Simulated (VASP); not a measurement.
# Gap, carriers and strain in NiO2, part 6 of 8

Wanted: where the band edges of NiO2 lie, how heavy the carriers are and how strain moves the gap. The start is a computed cell from the Materials Project.

VASP 6.6.1, plane waves and PAW; the level of theory is named at each step.

Still holding for the runs below: This run has no spin polarisation, although Ni can carry a moment.

So far, least gap on mesh and path (eV): step 3 (bands on a dense mesh, LDA) 1.14; step 5 (bands with spin-orbit coupling, LDA, spin-orbit coupling) 1.14; step 10 (bands of the strained cell, strain hydrostatic -0.5 %, LDA) 1.17.

### Step 12. Bands of the strained cell, strain hydrostatic 0.5 %

Level of this step: LDA, no spin polarisation; plane waves and PAW (Ni, O) (VASP).

INCAR reads:

```
SYSTEM = NiO2
PREC = Accurate
ENCUT = 520
EDIFF = 1E-06
NELM = 100
ISMEAR = 0
SIGMA = 0.02
LREAL = .FALSE.
ALGO = Normal
GGA = CA
NBANDS = 24
LASPH = .TRUE.
LORBIT = 11
LWAVE = .FALSE.
LCHARG = .FALSE.
KPAR = 4
ISIF = 2
```

POSCAR reads:

```
NiO2
1.0
    1.4091395003      0.8135670694      7.0091664750
   -1.4091395003      0.8135670694      7.0091664750
    0.0000000000     -1.6271341387      7.0091664750
Ni O
1 2
Direct
    0.0000000000      0.0000000000      0.0000000000
    0.6240925735      0.6240925735      0.6240925735
    0.3759074265      0.3759074265      0.3759074265
```

KPOINTS reads:

```
Automatic mesh
0
Gamma
12 12 12
0 0 0
```

KPOINTS_OPT reads:

```
Line mode
16
Line-mode
Reciprocal
  0.00000000   0.00000000   0.00000000 GAMMA
  0.50000000   0.00000000   0.00000000 L

  0.50000000   0.00000000   0.00000000 L
  0.50000000   0.17564845  -0.17564845 B1

  0.82435155   0.50000000   0.17564845 B
  0.50000000   0.50000000   0.50000000 Z

  0.50000000   0.50000000   0.50000000 Z
  0.00000000   0.00000000   0.00000000 GAMMA

  0.00000000   0.00000000   0.00000000 GAMMA
  0.33782423   0.00000000  -0.33782423 X

  0.66217577   0.33782423   0.00000000 Q
  0.50000000   0.50000000   0.00000000 F

  0.50000000   0.50000000   0.00000000 F
  0.66217577   0.66217577   0.17564845 P1

  0.66217577   0.66217577   0.17564845 P1
  0.50000000   0.50000000   0.50000000 Z

  0.50000000   0.00000000   0.00000000 L
  0.82435155   0.33782423   0.33782423 P
```

PAW data sets: Ni and O (LDA family, release 64).

Launch:

```
> mpirun -np 4 vasp_std
```

Log:

```text
[... set-up lines as in an earlier step ...]
 entering main loop
       N       E                     dE             d eps       ncg     rms          rms(c)
DAV:   1     0.161928657238E+03    0.16193E+03   -0.10348E+04  9128   0.965E+02
DAV:   2    -0.124528337005E+02   -0.17438E+03   -0.15776E+03 10080   0.259E+02
DAV:   3    -0.277071854727E+02   -0.15254E+02   -0.15077E+02 11360   0.817E+01
DAV:   4    -0.279253836762E+02   -0.21820E+00   -0.21813E+00  9688   0.103E+01
[...]
DAV:  14    -0.200584715510E+02    0.77278E-04   -0.15787E-04 11200   0.299E-01    0.575E-03
DAV:  15    -0.200584725350E+02   -0.98398E-06   -0.16981E-05 10264   0.290E-02    0.280E-03
DAV:  16    -0.200584734701E+02   -0.93515E-06   -0.15642E-06  9472   0.291E-02
   1 F= -.20058473E+02 E0= -.20058473E+02  d E =-.285684E-58
 Start KPOINTS_OPT (optional k-point list driver)
k-point batch [1-144\144]
       N       E                     dE             ncg
DAV:   1     0.578221468232E+04   -0.91810E+05     6928
DAV:   2    -0.185866018809E+05   -0.24369E+05     7704
DAV:   3    -0.207286648200E+05   -0.21421E+04     8720
DAV:   4    -0.207625924459E+05   -0.33928E+02     7416
DAV:   5    -0.207634138661E+05   -0.82142E+00     8880
DAV:   6    -0.207634611198E+05   -0.47254E-01     9864
DAV:   7    -0.207634612570E+05   -0.13723E-03     8968
DAV:   8    -0.207634612587E+05   -0.17110E-05     5408
DAV:   9    -0.207634612589E+05   -0.22534E-06     5400
```

Run time: 3.2 min. Hardware: 4 MPI ranks of AMD EPYC 9R45, shared host; peak memory 2 GiB; 13 min of CPU time.

Parts of OUTCAR (step 12):

```text
  Total       -1.5793606     -1.5793606      0.0000119      0.0000000      0.0000000      0.0000000
  in kB      -52.4839989    -52.4839989      0.0003942      0.0000000      0.0000000      0.0000000
  external PRESSURE =     -34.9892012 kB  Pullay stress =       0.0000000 kB

 POSITION                                       TOTAL-FORCE (eV/Angst)
 -----------------------------------------------------------------------------------
      0.00000      0.00000      0.00000         0.000000      0.000000      0.000000
      0.00000      0.00000     13.12311         0.000000     -0.000000     -0.004862
      0.00000      0.00000      7.90439         0.000000      0.000000      0.004862
 -----------------------------------------------------------------------------------
    total drift:                               -0.000000      0.000000     -0.000000

  FREE ENERGIE OF THE ION-ELECTRON SYSTEM (eV)
  ---------------------------------------------------
  free  energy   TOTEN  =       -20.0584734701 eV

  energy  without entropy=      -20.0584734701  energy(sigma->0) =      -20.05847347

[... 2 parts as in an earlier step ...]

[... 1 further part left out ...]
[key lines of the parts left out:]
E-fermi :  -1.0921
```

The run ends at a pressure of -3.50 GPa, with forces up to 0.0049 eV/Å.

### Step 13. Strained cell, atoms relaxed, strain along x -0.5 %

INCAR: that of step 12 with these lines changed.

```diff
@@ -10,3 +10,3 @@
 GGA = CA
-NBANDS = 24
+NBANDS = 17
 LASPH = .TRUE.
@@ -16,2 +16,5 @@
 KPAR = 4
+IBRION = 2
+NSW = 30
 ISIF = 2
+EDIFFG = -0.003
```

POSCAR reads:

```
NiO2
1.0
    1.3951182117      0.8095194720      6.9742950000
   -1.3951182117      0.8095194720      6.9742950000
    0.0000000000     -1.6190389440      6.9742950000
Ni O
1 2
Direct
    0.0000000000      0.0000000000      0.0000000000
    0.6235508795      0.6235508795      0.6235508795
    0.3764491205      0.3764491205      0.3764491205
```

KPOINTS is that of step 12.

Launch:

```
> mpirun -np 4 vasp_std
```

Log:

```text
[... set-up lines as in an earlier step ...]
 entering main loop
       N       E                     dE             d eps       ncg     rms          rms(c)
DAV:   1     0.172752704864E+03    0.17275E+03   -0.11135E+04 16248   0.137E+03
DAV:   2    -0.104811722774E+02   -0.18323E+03   -0.17072E+03 18852   0.315E+02
DAV:   3    -0.276280491035E+02   -0.17147E+02   -0.16986E+02 18633   0.114E+02
DAV:   4    -0.279040194020E+02   -0.27597E+00   -0.27571E+00 21023   0.156E+01
[...]
DAV:  14    -0.200773237023E+02    0.45931E-04   -0.12831E-04 21353   0.341E-01    0.478E-03
DAV:  15    -0.200773243638E+02   -0.66153E-06   -0.10732E-05 17162   0.314E-02    0.338E-03
DAV:  16    -0.200773249966E+02   -0.63274E-06   -0.10696E-06 14277   0.289E-02
   1 F= -.20077325E+02 E0= -.20077325E+02  d E =-.200773E+02
[...]
2 F= -.20077593E+02 E0= -.20077593E+02  d E =-.268166E-03
[...]
3 F= -.20077595E+02 E0= -.20077595E+02  d E =-.270053E-03
[...]
4 F= -.20077595E+02 E0= -.20077595E+02  d E =-.269701E-03
[...]
5 F= -.20077596E+02 E0= -.20077596E+02  d E =-.179398E-05
 trial-energy change:   -0.000002  1 .order   -0.000002   -0.000003   -0.000001
 step:   1.3884(harm=  1.3884)  dis= 0.00035  next Energy=   -20.077597 (dE=-0.193E-05)
 reached required accuracy - stopping structural energy minimisation
```

Run time: 8.2 min. Hardware: 4 MPI ranks; peak memory 2.3 GiB.

Parts of OUTCAR (step 13):

```text
  Total       -0.9124722     -1.1603684     -0.0446136      0.0000000     -0.0014779      0.0000000
  in kB      -30.9343054    -39.3383923     -1.5124736      0.0000000     -0.0501031      0.0000000
  external PRESSURE =     -23.9283904 kB  Pullay stress =       0.0000000 kB

 POSITION                                       TOTAL-FORCE (eV/Angst)
 -----------------------------------------------------------------------------------
      0.00000      0.00000      0.00000         0.000000      0.000000      0.000000
      0.00000      0.00160     13.04292         0.000000      0.000865      0.002074
      0.00000     -0.00160      7.87997         0.000000     -0.000865     -0.002074
 -----------------------------------------------------------------------------------
    total drift:                                0.000000      0.000000     -0.000000

  FREE ENERGIE OF THE ION-ELECTRON SYSTEM (eV)
  ---------------------------------------------------
  free  energy   TOTEN  =       -20.0775964916 eV

  energy  without entropy=      -20.0775964916  energy(sigma->0) =      -20.07759649

[... 1 part as in an earlier step ...]

[... 3 further parts left out ...]
[key lines of the parts left out:]
E-fermi :  -1.0332
```

The run keeps the 4 symmetry operations of its start, so it cannot find a distortion of lower symmetry.

No atom moved by 0.005 Å in the relaxation.

### Step 14. Bands of the strained cell, strain along x -0.5 %

INCAR: that of step 13 with these lines changed.

```diff
@@ -10,3 +10,3 @@
 GGA = CA
-NBANDS = 17
+NBANDS = 24
 LASPH = .TRUE.
@@ -16,5 +16,2 @@
 KPAR = 4
-IBRION = 2
-NSW = 30
 ISIF = 2
-EDIFFG = -0.003
```

POSCAR reads:

```
NiO2
1.0
    1.3951182117      0.8095194720      6.9742950000
   -1.3951182117      0.8095194720      6.9742950000
    0.0000000000     -1.6190389440      6.9742950000
Ni O
1 2
Direct
    0.0000000000      0.0000000000      0.0000000000
    0.6237100257      0.6237100257      0.6227210998
    0.3762899743      0.3762899743      0.3772789002
```

KPOINTS is that of step 13.

KPOINTS_OPT reads:

```
Line mode
16
Line-mode
Reciprocal
  0.00000000   0.00000000   0.00000000 GAMMA
 -0.50000000  -0.50000000   0.00000000 Y

 -0.50000000  -0.50000000   0.00000000 Y
 -0.33782423  -0.33782423   0.17564845 F

 -0.33782423  -0.33782423   0.17564845 F
  0.00000000   0.00000000   0.50000000 L

  0.00000000   0.00000000   0.50000000 L
 -0.17639011   0.17639011   0.50000000 I

  0.17639011   0.82360989   0.50000000 I1
  0.50000000   0.50000000   0.50000000 Z

  0.50000000   0.50000000   0.50000000 Z
  0.33782423   0.33782423   0.82435155 F1

 -0.50000000  -0.50000000   0.00000000 Y
 -0.66305182  -0.33694818   0.00000000 X1

 -0.33694818   0.33694818   0.00000000 X
  0.00000000   0.00000000   0.00000000 GAMMA

  0.00000000   0.00000000   0.00000000 GAMMA
 -0.50000000   0.00000000   0.00000000 N

  0.00000000   0.50000000   0.50000000 M
  0.00000000   0.00000000   0.00000000 GAMMA
```

Launch:

```
> mpirun -np 4 vasp_std
```

Log:

```text
[... set-up lines as in an earlier step ...]
 entering main loop
       N       E                     dE             d eps       ncg     rms          rms(c)
DAV:   1     0.163899738265E+03    0.16390E+03   -0.10375E+04 23016   0.971E+02
DAV:   2    -0.123744873235E+02   -0.17627E+03   -0.15938E+03 25448   0.261E+02
DAV:   3    -0.276860850474E+02   -0.15312E+02   -0.15131E+02 28360   0.823E+01
DAV:   4    -0.279049701365E+02   -0.21889E+00   -0.21882E+00 24432   0.103E+01
[...]
DAV:  14    -0.200775952141E+02    0.63178E-04   -0.12223E-04 28344   0.275E-01    0.626E-03
DAV:  15    -0.200775959562E+02   -0.74209E-06   -0.13512E-05 26296   0.263E-02    0.219E-03
DAV:  16    -0.200775965027E+02   -0.54651E-06   -0.48026E-07 23712   0.142E-02
   1 F= -.20077597E+02 E0= -.20077597E+02  d E =-.341089E-42
 Start KPOINTS_OPT (optional k-point list driver)
k-point batch [1-160\160]
       N       E                     dE             ncg
DAV:   1     0.134600251364E+05   -0.10674E+06     7688
DAV:   2    -0.136929794139E+05   -0.27153E+05     8560
DAV:   3    -0.160826242083E+05   -0.23896E+04     9664
DAV:   4    -0.161209174511E+05   -0.38293E+02     8392
DAV:   5    -0.161218386037E+05   -0.92115E+00     9864
DAV:   6    -0.161218917285E+05   -0.53125E-01    11104
DAV:   7    -0.161218918903E+05   -0.16180E-03     9880
DAV:   8    -0.161218918913E+05   -0.91529E-06     6040
```

Wall time 7 min (4 MPI ranks); peak memory 3.5 GiB.

OUTCAR, selected parts (step 14):

```text
  Total       -0.8989876     -1.1452260     -0.0254533      0.0000000     -0.0009052      0.0000000
  in kB      -30.4771546    -38.8250395     -0.8629086      0.0000000     -0.0306881      0.0000000
  external PRESSURE =     -23.3883676 kB  Pullay stress =       0.0000000 kB

 POSITION                                       TOTAL-FORCE (eV/Angst)
 -----------------------------------------------------------------------------------
      0.00000      0.00000      0.00000         0.000000     -0.000000      0.000000
      0.00000      0.00160     13.04292         0.000000      0.000526      0.002203
      0.00000     -0.00160      7.87997         0.000000     -0.000526     -0.002203
 -----------------------------------------------------------------------------------
    total drift:                                0.000000      0.000000      0.000000

  FREE ENERGIE OF THE ION-ELECTRON SYSTEM (eV)
  ---------------------------------------------------
  free  energy   TOTEN  =       -20.0775965027 eV

  energy  without entropy=      -20.0775965027  energy(sigma->0) =      -20.07759650

[... 1 part as in an earlier step ...]

[... 2 further parts left out ...]
[key lines of the parts left out:]
E-fermi :  -1.0240
```

Within 0.02 Å the cell has space group R-3m; at a tight tolerance a small distortion makes it C2/m.

### Step 15. Strained cell, atoms relaxed, strain along x 0.5 %

INCAR: that of step 14 with these lines changed.

```diff
@@ -10,3 +10,3 @@
 GGA = CA
-NBANDS = 24
+NBANDS = 17
 LASPH = .TRUE.
@@ -16,2 +16,5 @@
 KPAR = 4
+IBRION = 2
+NSW = 30
 ISIF = 2
+EDIFFG = -0.003
```

POSCAR reads:

```
NiO2
1.0
    1.4091395003      0.8095194720      6.9742950000
   -1.4091395003      0.8095194720      6.9742950000
    0.0000000000     -1.6190389440      6.9742950000
Ni O
1 2
Direct
    0.0000000000      0.0000000000      0.0000000000
    0.6235508795      0.6235508795      0.6235508795
    0.3764491205      0.3764491205      0.3764491205
```

KPOINTS is that of step 14.

Launch:

```
> mpirun -np 4 vasp_std
```

Log:

```text
[... set-up lines as in an earlier step ...]
 entering main loop
       N       E                     dE             d eps       ncg     rms          rms(c)
DAV:   1     0.172583556105E+03    0.17258E+03   -0.11133E+04 16192   0.137E+03
DAV:   2    -0.102877926573E+02   -0.18287E+03   -0.17027E+03 18710   0.314E+02
DAV:   3    -0.276375728001E+02   -0.17350E+02   -0.17181E+02 18826   0.114E+02
DAV:   4    -0.279180127089E+02   -0.28044E+00   -0.28017E+00 21038   0.157E+01
[...]
DAV:  14    -0.200653749051E+02    0.55301E-04   -0.15848E-04 21958   0.343E-01    0.795E-03
DAV:  15    -0.200653751692E+02   -0.26413E-06   -0.14941E-05 19945   0.524E-02    0.530E-03
DAV:  16    -0.200653757570E+02   -0.58774E-06   -0.39473E-06 18070   0.546E-02
   1 F= -.20065376E+02 E0= -.20065376E+02  d E =-.200654E+02
[...]
2 F= -.20065615E+02 E0= -.20065615E+02  d E =-.239473E-03
[...]
3 F= -.20065618E+02 E0= -.20065618E+02  d E =-.242545E-03
[...]
4 F= -.20065618E+02 E0= -.20065618E+02  d E =-.242107E-03
[...]
5 F= -.20065619E+02 E0= -.20065619E+02  d E =-.162623E-05
 trial-energy change:   -0.000002  1 .order   -0.000002   -0.000003   -0.000001
 step:   1.4695(harm=  1.4695)  dis= 0.00035  next Energy=   -20.065620 (dE=-0.182E-05)
 reached required accuracy - stopping structural energy minimisation
```

It took 7.9 min on 4 MPI ranks; peak memory 2.3 GiB; 31 min of CPU time.

OUTCAR, selected parts (step 15):

```text
  Total       -1.5417665     -1.2948081     -0.0377524      0.0000000      0.0013747      0.0000000
  in kB      -51.7483291    -43.4593410     -1.2671331      0.0000000      0.0461394      0.0000000
  external PRESSURE =     -32.1582677 kB  Pullay stress =       0.0000000 kB

 POSITION                                       TOTAL-FORCE (eV/Angst)
 -----------------------------------------------------------------------------------
      0.00000      0.00000      0.00000         0.000000      0.000000      0.000000
      0.00000     -0.00152     13.04990         0.000000     -0.000809     -0.002723
      0.00000      0.00152      7.87298         0.000000      0.000809      0.002723
 -----------------------------------------------------------------------------------
    total drift:                                0.000000      0.000000      0.000000

  FREE ENERGIE OF THE ION-ELECTRON SYSTEM (eV)
  ---------------------------------------------------
  free  energy   TOTEN  =       -20.0656194900 eV

  energy  without entropy=      -20.0656194900  energy(sigma->0) =      -20.06561949

[... 2 parts as in an earlier step ...]

[... 2 further parts left out ...]
[key lines of the parts left out:]
E-fermi :  -1.0932
```

No atom moved by 0.005 Å in the relaxation.

### Step 16. Bands of the strained cell, strain along x 0.5 %

INCAR: that of step 15 with these lines changed.

```diff
@@ -10,3 +10,3 @@
 GGA = CA
-NBANDS = 17
+NBANDS = 24
 LASPH = .TRUE.
@@ -16,5 +16,2 @@
 KPAR = 4
-IBRION = 2
-NSW = 30
 ISIF = 2
-EDIFFG = -0.003
```

POSCAR reads:

```
NiO2
1.0
    1.4091395003      0.8095194720      6.9742950000
   -1.4091395003      0.8095194720      6.9742950000
    0.0000000000     -1.6190389440      6.9742950000
Ni O
1 2
Direct
    0.0000000000      0.0000000000      0.0000000000
    0.6234022739      0.6234022739      0.6243386197
    0.3765977261      0.3765977261      0.3756613803
```

KPOINTS is that of step 15.

KPOINTS_OPT: that of step 14 with these lines changed.

```diff
@@ -14,5 +14,5 @@
   0.00000000   0.00000000   0.50000000 L
- -0.17639011   0.17639011   0.50000000 I
+ -0.17490308   0.17490308   0.50000000 I
 
-  0.17639011   0.82360989   0.50000000 I1
+  0.17490308   0.82509692   0.50000000 I1
   0.50000000   0.50000000   0.50000000 Z
@@ -23,5 +23,5 @@
  -0.50000000  -0.50000000   0.00000000 Y
- -0.66305182  -0.33694818   0.00000000 X1
+ -0.66129534  -0.33870466   0.00000000 X1
 
- -0.33694818   0.33694818   0.00000000 X
+ -0.33870466   0.33870466   0.00000000 X
   0.00000000   0.00000000   0.00000000 GAMMA
```

Launch:

```
> mpirun -np 4 vasp_std
```

Log:

```text
[... set-up lines as in an earlier step ...]
 entering main loop
       N       E                     dE             d eps       ncg     rms          rms(c)
DAV:   1     0.163592495133E+03    0.16359E+03   -0.10327E+04 22968   0.969E+02
DAV:   2    -0.124455974573E+02   -0.17604E+03   -0.15920E+03 25456   0.259E+02
DAV:   3    -0.277055068087E+02   -0.15260E+02   -0.15088E+02 28424   0.821E+01
DAV:   4    -0.279195483392E+02   -0.21404E+00   -0.21398E+00 24536   0.102E+01
[...]
DAV:  14    -0.200656179599E+02    0.71632E-04   -0.14277E-04 28216   0.289E-01    0.554E-03
DAV:  15    -0.200656188471E+02   -0.88725E-06   -0.15687E-05 26168   0.274E-02    0.249E-03
DAV:  16    -0.200656195952E+02   -0.74812E-06   -0.96650E-07 23512   0.224E-02
   1 F= -.20065620E+02 E0= -.20065620E+02  d E =-.285639E-25
 Start KPOINTS_OPT (optional k-point list driver)
k-point batch [1-160\160]
       N       E                     dE             ncg
DAV:   1     0.137398690106E+05   -0.10684E+06     7704
DAV:   2    -0.135478384919E+05   -0.27288E+05     8568
DAV:   3    -0.159475480600E+05   -0.23997E+04     9664
DAV:   4    -0.159858670833E+05   -0.38319E+02     8440
DAV:   5    -0.159868037437E+05   -0.93666E+00     9840
DAV:   6    -0.159868586900E+05   -0.54946E-01    10936
DAV:   7    -0.159868588448E+05   -0.15476E-03     9928
DAV:   8    -0.159868588457E+05   -0.89995E-06     6016
```

It took 6.8 min on 4 MPI ranks; peak memory 3.5 GiB; 27 min of CPU time.

From OUTCAR (step 16):

```text
  Total       -1.5191668     -1.2739704     -0.0096817      0.0000000      0.0007579      0.0000000
  in kB      -50.9897854    -42.7599394     -0.3249581      0.0000000      0.0254368      0.0000000
  external PRESSURE =     -31.3582276 kB  Pullay stress =       0.0000000 kB

 POSITION                                       TOTAL-FORCE (eV/Angst)
 -----------------------------------------------------------------------------------
      0.00000      0.00000      0.00000         0.000000      0.000000     -0.000000
      0.00000     -0.00152     13.04990         0.000000     -0.000512     -0.003015
      0.00000      0.00152      7.87298         0.000000      0.000512      0.003015
 -----------------------------------------------------------------------------------
    total drift:                               -0.000000      0.000000     -0.000000

  FREE ENERGIE OF THE ION-ELECTRON SYSTEM (eV)
  ---------------------------------------------------
  free  energy   TOTEN  =       -20.0656195952 eV

  energy  without entropy=      -20.0656195952  energy(sigma->0) =      -20.06561960

[... 2 parts as in an earlier step ...]

[... 1 further part left out ...]
[key lines of the parts left out:]
E-fermi :  -1.1172
```

The run ends at a pressure of -3.14 GPa, with forces up to 0.0031 eV/Å.

[end of part 6 of 8]

[Lines on the potential files, build, host, timing and source positions are cut from VASP's logs without a mark.]

[Logs are printed without paths, hosts, clocks, repeated set-up lines and the standing remarks that a program may print on its own settings, such as how far it seeks lower states.]

[Hosts, paths, dates, database ids (printed as entryN), source tags and the programs' standing remarks are cut or masked in the printed files.]

[In band tables of VASP the shares of atoms and orbitals are scaled to a sum of 1 inside the atoms' spheres.]
